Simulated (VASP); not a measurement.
A run of VASP 6.6.1 is set up as follows.

File INCAR:

```
SYSTEM = NbRu
ALGO     = Normal         ! electronic algorithm
EDIFF    = 1E-6           ! SCF threshold, eV
ENCUT    = 520            ! plane-wave cutoff, eV
GGA      = PE             ! functional
ISIF     = 2              ! what is computed and relaxed
ISMEAR   = 0              ! smearing method
IVDW     = 1              ! dispersion correction
LASPH    = .TRUE.         ! aspherical terms in the spheres
LCHARG   = .FALSE.        ! write CHGCAR
LDAU     = .TRUE.         ! DFT+U
LDAUJ    = 0 0          
LDAUL    = 2 2            ! shell
LDAUPRINT= 1            
LDAUTYPE = 2            
LDAUU    = 7 3.5          ! U, eV
LMAXMIX  = 4              ! l up to which the mixer works
LREAL    = .FALSE.        ! projectors in reciprocal space
LWAVE    = .FALSE.        ! write WAVECAR
NELM     = 60             ! most SCF steps
PREC     = Accurate       ! precision mode
SIGMA    = 0.1            ! smearing width, eV
```

NbRu.cif

```cif
data_NbRu
_cell_length_a 3.14096770
_cell_length_b 3.14096770
_cell_length_c 3.14096770
_cell_angle_alpha 90.00000000
_cell_angle_beta 90.00000000
_cell_angle_gamma 90.00000000
_space_group_name_H-M_alt 'Pm-3m'
_space_group_name_Hall '-P 4 2 3'
_space_group_IT_number 221
loop_
_space_group_symop_operation_xyz
'x,y,z'
'-x,-y,-z'
'-y,x,z'
'y,-x,-z'
'-x,-y,z'
'x,y,-z'
'y,-x,z'
'-y,x,-z'
'x,-y,-z'
'-x,y,z'
'-y,-x,-z'
'y,x,z'
'-x,y,-z'
'x,-y,z'
'y,x,-z'
'-y,-x,z'
'z,x,y'
'-z,-x,-y'
'z,-y,x'
'-z,y,-x'
'z,-x,-y'
'-z,x,y'
'z,y,-x'
'-z,-y,x'
'-z,x,-y'
'z,-x,y'
'-z,-y,-x'
'z,y,x'
'-z,-x,y'
'z,x,-y'
'-z,y,x'
'z,-y,-x'
'y,z,x'
'-y,-z,-x'
'x,z,-y'
'-x,-z,y'
'-y,z,-x'
'y,-z,x'
'-x,z,y'
'x,-z,-y'
'-y,-z,x'
'y,z,-x'
'-x,-z,-y'
'x,z,y'
'y,-z,-x'
'-y,z,x'
'x,-z,y'
'-x,z,-y'
loop_
_atom_site_label
_atom_site_type_symbol
_atom_site_symmetry_multiplicity
_atom_site_Wyckoff_symbol
_atom_site_fract_x
_atom_site_fract_y
_atom_site_fract_z
_atom_site_occupancy
Ru1 Ru 1 b 0.5000000000 0.5000000000 0.5000000000 1
Nb1 Nb 1 a 0.0000000000 0.0000000000 0.0000000000 1
```

File KPOINTS:

```
k-points
0
G
  9 9 9
  0 0 0
```

The input POSCAR:

```
Ru Nb
 1.0000000000000000
     3.1409677000000000    0.0000000000000000    0.0000000000000000
     0.0000000000000000    3.1409677000000000    0.0000000000000000
     0.0000000000000000    0.0000000000000000    3.1409677000000000
 Ru  Nb 
   1   1
Cartesian
  1.5704838499999998  1.5704838499999998  1.5704838499999998
  0.0000000000000000  0.0000000000000000  0.0000000000000000
```

Potentials or basis: VASP PAW PBE potentials, release 54 (Ru_pv, Nb_sv).

The run is started by

```bash
$ ase convert -i cif -o vasp NbRu.cif POSCAR
$ cat potpaw_PBE.54/Ru_pv/POTCAR potpaw_PBE.54/Nb_sv/POTCAR > POTCAR
$ mpirun -np 1 vasp_std > vasp.out
```

(1) What does it give for the pressure?

(2) Predict the dispersion energy per atom.

(3) What does it give for the band gap on the k mesh?

Results:

(1) 10.2 GPa.

(2) -0.649 eV.

(3) none (metal or under the smearing width).

Caveat: atom-pairwise D2, TS and ULG terms overbind metals; U without spin polarisation on a metal has little footing; pairwise dispersion overbinds metals, which lowers pressure and volume; the U is typed as a test and isn't derived for this compound.

Time and hardware: the PBE+D2+U single point behind this (2 atoms in its input) took 16 s (wall time) on one MPI rank of Intel Xeon Platinum 8488C (Sapphire Rapids). The host was shared, so the time is rough.
